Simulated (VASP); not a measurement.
A run of VASP 6.6.1:

File INCAR:

```
PREC = Accurate
ENCUT = 520
EDIFF = 1E-6
ISMEAR = 0
SIGMA = 0.1
LREAL = False
LASPH = True
NELM = 100
ALGO = Normal
ISIF = 2
LWAVE = False
LCHARG = True
GGA = PE
LELF = True
LVHAR = True
NBANDS = 13
```

The input KPOINTS:

```
Automatic mesh
0
Gamma
  10 10 10
```

Contents of POSCAR:

```
SrMg
1.0
    4.2269639562      0.0000000000      0.0000000000
    0.0000000000      4.2269639562      0.0000000000
    0.0000000000      0.0000000000      4.2269639562
Sr Mg
1 1
Direct
    0.5000000000      0.5000000000      0.5000000000
    0.0000000000      0.0000000000      0.0000000000
```

Potentials or basis: VASP PAW PBE potentials, release 64 (Sr_sv, Mg).

Run with:

```sh
$ cat potpaw_PBE.64/Sr_sv/POTCAR potpaw_PBE.64/Mg/POTCAR > POTCAR
$ mpirun -np 1 vasp_std > vasp.out
```

Hardware: 1 thread of Intel(R) Xeon(R) Platinum 8175M CPU @ 2.50GHz (Skylake/Cascade Lake), on a shared host.

**Question.** How long does it take, and how much memory?

**Answer.** Run time: 34 s on 1 thread of Intel(R) Xeon(R) Platinum 8175M CPU @ 2.50GHz (Skylake/Cascade Lake), with other jobs on the host, peak memory 0.21 GiB. Counts: scf iterations 11, k points 56.
